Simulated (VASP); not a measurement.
# What goes wrong when BaAs2Pd2 is relaxed with a bad input

Aim: see how common mistakes in a VASP relaxation show up, on BaAs2Pd2. The starting structure is a computed structure from the Materials Project. The first relaxation on each setting starts from this cell expanded by 3 % in volume.

Method: Kohn-Sham DFT with plane waves and PAW; PBEsol, in VASP 6.6.1.

## 1. Starting point

It takes space group I4/mmm (No. 139, tetragonal). The conventional cell has a = 4.531 Å, b = 4.531 Å, c = 10.696 Å, α = 90.00°, β = 90.00°, γ = 90.00°. Ba has 10 As at 3.50 to 3.94 Å and 8 Pd at 3.50 Å nearest. Nearest to Pd lie 4 As at 2.59 Å and 4 Pd at 3.20 Å and 4 Ba at 3.50 Å. Nearest to As lie 4 Pd at 2.59 Å and 1 As at 2.82 Å and 5 Ba at 3.50 to 3.94 Å. Farther neighbours are not listed.

## 2. Reference relaxation

This run starts from the cell of an earlier relaxation, which isn't shown; the restart sets up the plane waves anew.

File INCAR:

```
SYSTEM = BaAs2Pd2
PREC = Accurate
ENCUT = 450
EDIFF = 1E-06
NELM = 100
ISMEAR = 1
SIGMA = 0.15
LREAL = .FALSE.
ALGO = Normal
GGA = PS
NBANDS = 26
LASPH = .TRUE.
LORBIT = 11
LWAVE = .FALSE.
LCHARG = .FALSE.
KPAR = 8
IBRION = 2
NSW = 50
ISIF = 3
EDIFFG = -0.006
```

File POSCAR:

```
BaAs2Pd2
1.0
   -2.2263198722      2.2263198722      5.2344701469
    2.2263198722     -2.2263198722      5.2344701469
    2.2263198722      2.2263198722     -5.2344701469
Ba Pd As
1 2 2
Direct
    0.0000000000      0.0000000000      0.0000000000
    0.7500000000      0.2500000000      0.5000000000
    0.2500000000      0.7500000000      0.5000000000
    0.3690262256      0.3690262256      0.0000000000
    0.6309737744      0.6309737744      0.0000000000
```

File KPOINTS:

```
Automatic mesh
0
Gamma
10 10 10
0 0 0
```

PAW data sets: Ba_sv, Pd and As (PBE family, release 64).

The run is started by

```console
mpirun -np 8 vasp_std
```

What it wrote:

```text
[banner, memory and clock lines left out]
running    8 mpi-ranks, on    1 nodes
 distrk:  each k-point on    1 cores,    8 groups
 distr:  one band on    1 cores,    1 groups

 POSCAR found type information on POSCAR BaPdAs
 POSCAR found :  3 types and       5 ions
|                                                                             |
|           W    W    AA    RRRRR   N    N  II  N    N   GGGG   !!!           |
|           W    W   A  A   R    R  NN   N  II  NN   N  G    G  !!!           |
|           W    W  A    A  R    R  N N  N  II  N N  N  G       !!!           |
|           W WW W  AAAAAA  RRRRR   N  N N  II  N  N N  G  GGG   !            |
|           WW  WW  A    A  R   R   N   NN  II  N   NN  G    G                |
|           W    W  A    A  R    R  N    N  II  N    N   GGGG   !!!           |
|                                                                             |
|     For optimal performance we recommend to set                             |
|       NCORE = 2 up to number-of-cores-per-socket                            |
|     NCORE specifies how many cores store one orbital (NPAR=cpu/NCORE).      |
|     This setting can greatly improve the performance of VASP for DFT.       |
|     The default, NCORE=1 might be grossly inefficient on modern             |
|     multi-core architectures or massively parallel machines. Do your        |
|     Unfortunately you need to use the default for GW and RPA                |
|     calculations (for HF NCORE is supported but not extensively tested      |
|     yet).                                                                   |
|                                                                             |

|                                                                             |
|               ----> ADVICE to this user running VASP <----                  |
|                                                                             |
|     You enforced a specific xc type in the INCAR file but a different       |
|     [... a line on the potential file left out ...]
|     I HOPE YOU KNOW WHAT YOU ARE DOING!                                     |
|                                                                             |

 LDA part: xc-table for (Slater+PW92), standard interpolation
 POSCAR, INCAR and KPOINTS ok, starting setup
 FFT: planning ... GRIDC
 FFT: planning ... GRID_SOFT
 FFT: planning ... GRID
 WAVECAR not read
 entering main loop
       N       E                     dE             d eps       ncg     rms          rms(c)
DAV:   1     0.211344707853E+03    0.21134E+03   -0.17240E+04  5304   0.125E+03
DAV:   2    -0.170078340887E+02   -0.22835E+03   -0.22188E+03  6174   0.261E+02
DAV:   3    -0.287080954231E+02   -0.11700E+02   -0.11549E+02  6970   0.568E+01
DAV:   4    -0.289281513171E+02   -0.22006E+00   -0.21967E+00  7148   0.738E+00
DAV:   5    -0.289332350738E+02   -0.50838E-02   -0.50821E-02  7360   0.909E-01    0.119E+01
DAV:   6    -0.284120342617E+02    0.52120E+00   -0.66322E+00  6154   0.185E+01    0.631E+00
DAV:   7    -0.281627833825E+02    0.24925E+00   -0.12302E+00  5990   0.931E+00    0.386E+00
DAV:   8    -0.281431494943E+02    0.19634E-01   -0.16132E-01  6344   0.185E+00    0.712E-01
DAV:   9    -0.281330548572E+02    0.10095E-01   -0.38819E-02  5834   0.151E+00    0.208E-01
DAV:  10    -0.281331952479E+02   -0.14039E-03   -0.50942E-03  6396   0.341E-01    0.883E-02
DAV:  11    -0.281332112658E+02   -0.16018E-04   -0.13707E-04  6564   0.641E-02    0.297E-02
DAV:  12    -0.281332006968E+02    0.10569E-04   -0.59649E-05  6146   0.595E-02    0.472E-03
DAV:  13    -0.281332016327E+02   -0.93582E-06   -0.49736E-06  6004   0.156E-02
   1 F= -.28133202E+02 E0= -.28133763E+02  d E =-.281332E+02
 curvature:   0.00 expect dE= 0.000E+00 dE for cont linesearch  0.000E+00
 trial: gam= 0.00000 g(F)=  0.322E-07 g(S)=  0.459E-07 ort = 0.000E+00 (trialstep = 0.100E+01)
 search vector abs. value=  0.782E-07
 reached required accuracy - stopping structural energy minimisation
```

The job ended after 45 s (8 MPI ranks of Intel Xeon Platinum 8259CL at 2.50GHz (Skylake/Cascade Lake), shared host; peak memory 3.6 GiB; 5.9 min of CPU time).

Lines that name or quote the potential files are left out of all logs, and their timing lines are given in words.

From OUTCAR (step 2):

```text
ion  position               nearest neighbor table
   1  0.000  0.000  0.000-   5 3.43   5 3.43   5 3.43   4 3.43   5 3.43   4 3.43   4 3.43   4 3.43
                             2 3.44   3 3.44   2 3.44   3 3.44   2 3.44   2 3.44   3 3.44   3 3.44
   2  0.750  0.250  0.500-   4 2.55   5 2.55   4 2.55   5 2.55   3 3.15   3 3.15   3 3.15   3 3.15
                             1 3.44   1 3.44   1 3.44   1 3.44
   3  0.250  0.750  0.500-   4 2.55   5 2.55   4 2.55   5 2.55   2 3.15   2 3.15   2 3.15   2 3.15
                             1 3.44   1 3.44   1 3.44   1 3.44
   4  0.369  0.369  0.000-   2 2.55   3 2.55   3 2.55   2 2.55   5 2.74   1 3.43   1 3.43   1 3.43
                             1 3.43
   5  0.631  0.631  0.000-   3 2.55   2 2.55   2 2.55   3 2.55   4 2.74   1 3.43   1 3.43   1 3.43
                             1 3.43

  LATTYP: Found a body centered tetragonal cell.
 ALAT       =     4.4526397444
 C/A-ratio  =     2.3511761325

 Subroutine GETGRP returns: Found 16 space group operations
 (whereof 16 operations were pure point group operations)

The static configuration has the point symmetry D_4h.

 Found    102 irreducible k-points:

   k-points           NKPTS =    102   k-points in BZ     NKDIM =    102   number of bands    NBANDS=     26

   dimension x,y,z NGX =    42 NGY =   42 NGZ =   42
   dimension x,y,z NGXF=    84 NGYF=   84 NGZF=   84

   ENCUT  =  450.0 eV  33.07 Ry    5.75 a.u.  10.57 10.57 10.57*2*pi/ulx,y,z

   NELECT =      40.0000    total number of electrons

 k-points in reciprocal lattice and weights: Automatic mesh
   0.00000000  0.00000000  0.00000000       0.001
   0.10000000 -0.00000000  0.00000000       0.008
   0.20000000 -0.00000000  0.00000000       0.008
   0.30000000 -0.00000000  0.00000000       0.008
   0.40000000 -0.00000000  0.00000000       0.008
   0.50000000  0.00000000  0.00000000       0.004
   0.10000000  0.10000000  0.00000000       0.008
   0.20000000  0.10000000  0.00000000       0.016
   0.30000000  0.10000000  0.00000000       0.016
[...]
-0.40000000 -0.40000000  0.40000000       0.002
   0.50000000  0.50000000  0.50000000       0.001

 average (electrostatic) potential at core
       1 -32.8716       2 -74.2760       3 -74.2760       4 -48.4644       5 -48.4644

 E-fermi :   6.2073

 k-point     1 :       0.0000    0.0000    0.0000
  band No.  band energies     occupation
    ...
     15       3.9943      2.00000
     16       4.0697      2.00000
     17       4.6151      2.00000
     18       4.6151      2.00000
     19       4.8611      2.00000
     20       6.6861     -0.00006
     21       7.0504     -0.00000
     22       7.0504     -0.00000
     23       8.8307     -0.00000
     24       9.7038      0.00000
    ...

 k-point     2 :       0.1000   -0.0000    0.0000
  band No.  band energies     occupation
    ...
     15       3.9343      2.00000
     16       4.0718      2.00000
     17       4.3544      2.00000
     18       4.4803      2.00000
     19       5.1697      2.00000
     20       6.3236      0.03308
     21       6.9377     -0.00000
     22       7.4148     -0.00000
     23       9.1034     -0.00000
     24       9.9401      0.00000
    ...

 k-point     3 :       0.2000   -0.0000    0.0000
  band No.  band energies     occupation
    ...
     16       4.0277      2.00000
     17       4.0397      2.00000
     18       4.1926      2.00000
     19       5.5800      2.00000
     20       5.9988      2.06424
     21       6.7525     -0.00000
     22       7.9603     -0.00000
     23       9.2455      0.00000
     24       9.8883      0.00000
     25      10.6006      0.00000
    ...

  Total        0.0015424      0.0015424     -0.0000330      0.0000000      0.0000000     -0.0000000
  in kB        0.0238128      0.0238128     -0.0005088      0.0000000      0.0000000     -0.0000000
  external PRESSURE =       0.0157056 kB  Pullay stress =       0.0000000 kB

  energy-cutoff  :      450.00
  volume of cell :      103.78
      direct lattice vectors                 reciprocal lattice vectors
    -2.226319872  2.226319872  5.234470147     0.000000000  0.224585877  0.095520652
     2.226319872 -2.226319872  5.234470147     0.224585877  0.000000000  0.095520652
     2.226319872  2.226319872 -5.234470147     0.224585877  0.224585877  0.000000000

 POSITION                                       TOTAL-FORCE (eV/Angst)
 -----------------------------------------------------------------------------------
      0.00000      0.00000      0.00000         0.000000      0.000000     -0.000000
     -0.00000      2.22632      2.61724         0.000000      0.000000     -0.000000
      2.22632     -0.00000      2.61724         0.000000      0.000000     -0.000000
      0.00000      0.00000      3.86331        -0.000000     -0.000000     -0.000577
      0.00000      0.00000      6.60563         0.000000      0.000000      0.000577
 -----------------------------------------------------------------------------------
    total drift:                               -0.000000     -0.000000      0.000000

  FREE ENERGIE OF THE ION-ELECTRON SYSTEM (eV)
  ---------------------------------------------------
  free  energy   TOTEN  =       -28.1332016327 eV

  energy  without entropy=      -28.1348870757  energy(sigma->0) =      -28.13376345

 reached required accuracy - stopping structural energy minimisation

 total charge
# of ion       s       p       d       tot
------------------------------------------
    1        2.011   5.588   0.395   7.994
    2        0.452   0.464   8.609   9.525
    3        0.452   0.464   8.609   9.525
    4        1.233   1.430   0.063   2.727
    5        1.233   1.430   0.063   2.727
--------------------------------------------------
tot          5.380   9.378  17.740  32.498

[... 3 further parts left out ...]
```

CONTCAR:

```
BaAs2Pd2
   1.00000000000000
    -2.2263198721999999    2.2263198721999999    5.2344701468999997
     2.2263198721999999   -2.2263198721999999    5.2344701468999997
     2.2263198721999999    2.2263198721999999   -5.2344701468999997
  Ba              Pd              As
     1     2     2
Direct
     0.0000000000000000    0.0000000000000000    0.0000000000000000
     0.7500000000000000    0.2500000000000000    0.5000000000000000
     0.2500000000000000    0.7500000000000000    0.5000000000000000
     0.3690262256000025    0.3690262256000025    0.0000000000000000
     0.6309737743999975    0.6309737743999975    0.0000000000000000
```

The PAW data sets were made with PBE, which is usual practice but a small mismatch for other functionals. The run keeps the 16 symmetry operations of its start, so it cannot find a distortion of lower symmetry.

The reference relaxation ends at 20.756 Å³ an atom.

## 3. Relaxation with a loose electronic threshold

A slip made on purpose: a loose electronic threshold. Against step 2 the input has EDIFF = 0.01 (also changed: NELM and NSW).

Changes to INCAR since step 2:

```diff
@@ -3,4 +3,4 @@
 ENCUT = 450
-EDIFF = 1E-06
-NELM = 100
+EDIFF = 0.01
+NELM = 60
 ISMEAR = 1
@@ -17,3 +17,3 @@
 IBRION = 2
-NSW = 50
+NSW = 30
 ISIF = 3
```

File POSCAR:

```
BaAs2Pd2
1.0
   -2.2879462906      2.2879462906      5.4010155429
    2.2879462906     -2.2879462906      5.4010155429
    2.2879462906      2.2879462906     -5.4010155429
Ba Pd As
1 2 2
Direct
    0.0000000000      0.0000000000      0.0000000000
    0.7500000000      0.2500000000      0.5000000000
    0.2500000000      0.7500000000      0.5000000000
    0.3680680000      0.3680680000      0.0000000000
    0.6319320000      0.6319320000      0.0000000000
```

KPOINTS is that of step 2.

The run is started by

```console
mpirun -np 8 vasp_std
```

What it wrote:

```text
[banner, memory and clock lines left out]
running    8 mpi-ranks, on    1 nodes
[...]
[... a notice as in an earlier step ...]

 [... a notice as in an earlier step ...]

 LDA part: xc-table for (Slater+PW92), standard interpolation
 POSCAR, INCAR and KPOINTS ok, starting setup
[...]
entering main loop
       N       E                     dE             d eps       ncg     rms          rms(c)
DAV:   1     0.207360684184E+03    0.20736E+03   -0.17065E+04  5304   0.124E+03
DAV:   2    -0.166034318437E+02   -0.22396E+03   -0.21757E+03  6200   0.254E+02
DAV:   3    -0.283250829335E+02   -0.11722E+02   -0.11574E+02  6984   0.560E+01
DAV:   4    -0.285494194969E+02   -0.22434E+00   -0.22381E+00  7250   0.745E+00
DAV:   5    -0.285544775402E+02   -0.50580E-02   -0.50560E-02  7418   0.882E-01    0.962E+00
DAV:   6    -0.281706215059E+02    0.38386E+00   -0.51833E+00  6038   0.162E+01    0.526E+00
DAV:   7    -0.279551647323E+02    0.21546E+00   -0.98794E-01  5946   0.822E+00    0.312E+00
[...]
1 F= -.27930773E+02 E0= -.27931688E+02  d E =-.279308E+02
[... from here on, the cycles between the ionic steps are left out ...]
   2 F= -.28052665E+02 E0= -.28053310E+02  d E =-.121892E+00
   3 F= -.28129445E+02 E0= -.28130277E+02  d E =-.198673E+00
   4 F= -.28131560E+02 E0= -.28132386E+02  d E =-.200787E+00
   5 F= -.28127192E+02 E0= -.28128004E+02  d E =-.196419E+00
   6 F= -.28130799E+02 E0= -.28131580E+02  d E =-.200026E+00
   7 F= -.28128488E+02 E0= -.28129327E+02  d E =-.197716E+00
   8 F= -.28109807E+02 E0= -.28110634E+02  d E =0.186815E-01
   9 F= -.28130855E+02 E0= -.28131644E+02  d E =-.236706E-02
  10 F= -.28131310E+02 E0= -.28132128E+02  d E =-.282124E-02
  11 F= -.28130888E+02 E0= -.28131724E+02  d E =-.239923E-02
  12 F= -.28130961E+02 E0= -.28131771E+02  d E =-.247225E-02
  13 F= -.28130867E+02 E0= -.28131690E+02  d E =-.237900E-02
  14 F= -.28132003E+02 E0= -.28132773E+02  d E =-.113602E-02
  15 F= -.28133354E+02 E0= -.28134037E+02  d E =-.248695E-02
[...]
hard stop encountered!  aborting job ...
[...]
|     The electronic self-consistency was not achieved in the given           |
[...]
soft stop encountered!  aborting job ...
  16 F= -.28133189E+02 E0= -.28133873E+02  d E =0.205036E-02
 deleting file STOPCAR
```

It took 7 min on 8 MPI ranks; peak memory 4.4 GiB.

Logs of long relaxations may skip ionic steps without a mark.

The run was stopped at its time limit, after 16 ionic steps.

## 4. Relaxation with a smearing far too wide

A slip made on purpose: a smearing far too wide. Against step 2 the input has ISMEAR = 0 and SIGMA = 2 (also changed: NELM).

Changes to INCAR since step 3:

```diff
@@ -3,6 +3,6 @@
 ENCUT = 450
-EDIFF = 0.01
+EDIFF = 1E-06
 NELM = 60
-ISMEAR = 1
-SIGMA = 0.15
+ISMEAR = 0
+SIGMA = 2
 LREAL = .FALSE.
@@ -17,3 +17,3 @@
 IBRION = 2
-NSW = 30
+NSW = 50
 ISIF = 3
```

POSCAR is that of step 3.

KPOINTS is that of step 3.

The run is started by

```console
mpirun -np 8 vasp_std
```

What it wrote:

```text
[... set-up lines as in an earlier step ...]
 entering main loop
       N       E                     dE             d eps       ncg     rms          rms(c)
DAV:   1     0.205458540251E+03    0.20546E+03   -0.17065E+04  5304   0.124E+03
DAV:   2    -0.193479621483E+02   -0.22481E+03   -0.21786E+03  6200   0.254E+02
DAV:   3    -0.314414379948E+02   -0.12093E+02   -0.11873E+02  6984   0.561E+01
DAV:   4    -0.316975575649E+02   -0.25612E+00   -0.25209E+00  7250   0.764E+00
[...]
DAV:  12    -0.306066096696E+02   -0.51698E-05   -0.68901E-05  6444   0.567E-02    0.929E-03
DAV:  13    -0.306066114645E+02   -0.17948E-05   -0.14960E-05  6004   0.182E-02    0.313E-03
DAV:  14    -0.306066115887E+02   -0.12426E-06   -0.79527E-06  4218   0.587E-03
 -----------------------------------------------------------------------------
|                                                                             |
|               ----> ADVICE to this user running VASP <----                  |
|                                                                             |
[...]
|     a few unoccupied bands to accelerate the convergence of                 |
|     molecular-dynamics runs (even for insulators or semiconductors),        |
|     since the presence of unoccupied bands improves wavefunction            |
|     prediction and helps to suppress 'band-crossings'.                      |
|                                                                             |
 -----------------------------------------------------------------------------

   1 F= -.30606612E+02 E0= -.27924921E+02  d E =-.306066E+02
[...]
|     Your highest band is occupied at some k-points! Unless you are          |
[... from here on, the cycles between the ionic steps are left out ...]
   2 F= -.30686537E+02 E0= -.28170539E+02  d E =-.799253E-01
[...]
|     Your highest band is occupied at some k-points! Unless you are          |
   3 F= -.30690138E+02 E0= -.28148081E+02  d E =-.835265E-01
   4 F= -.30726375E+02 E0= -.28171185E+02  d E =-.362372E-01
   5 F= -.30793485E+02 E0= -.28205281E+02  d E =-.103347E+00
   6 F= -.30760857E+02 E0= -.28128144E+02  d E =-.707189E-01
[...]
hard stop encountered!  aborting job ...
[...]
soft stop encountered!  aborting job ...
   7 F= -.30806763E+02 E0= -.28199724E+02  d E =-.521408E+01
 deleting file STOPCAR
```

The job ended after 6.9 min (8 MPI ranks; peak memory 4.3 GiB).

The run was stopped at its time limit, after 7 ionic steps.

(Continued in part 2 of 2.)

[Lines on the potential files, build, host, timing and source positions are cut from VASP's logs without a mark.]

[Logs are printed without paths, hosts, clocks, repeated set-up lines and the standing remarks that a program may print on its own settings, such as how far it seeks lower states.]

[Hosts, paths, dates, database ids (printed as entryN), source tags and the programs' standing remarks are cut or masked in the printed files.]
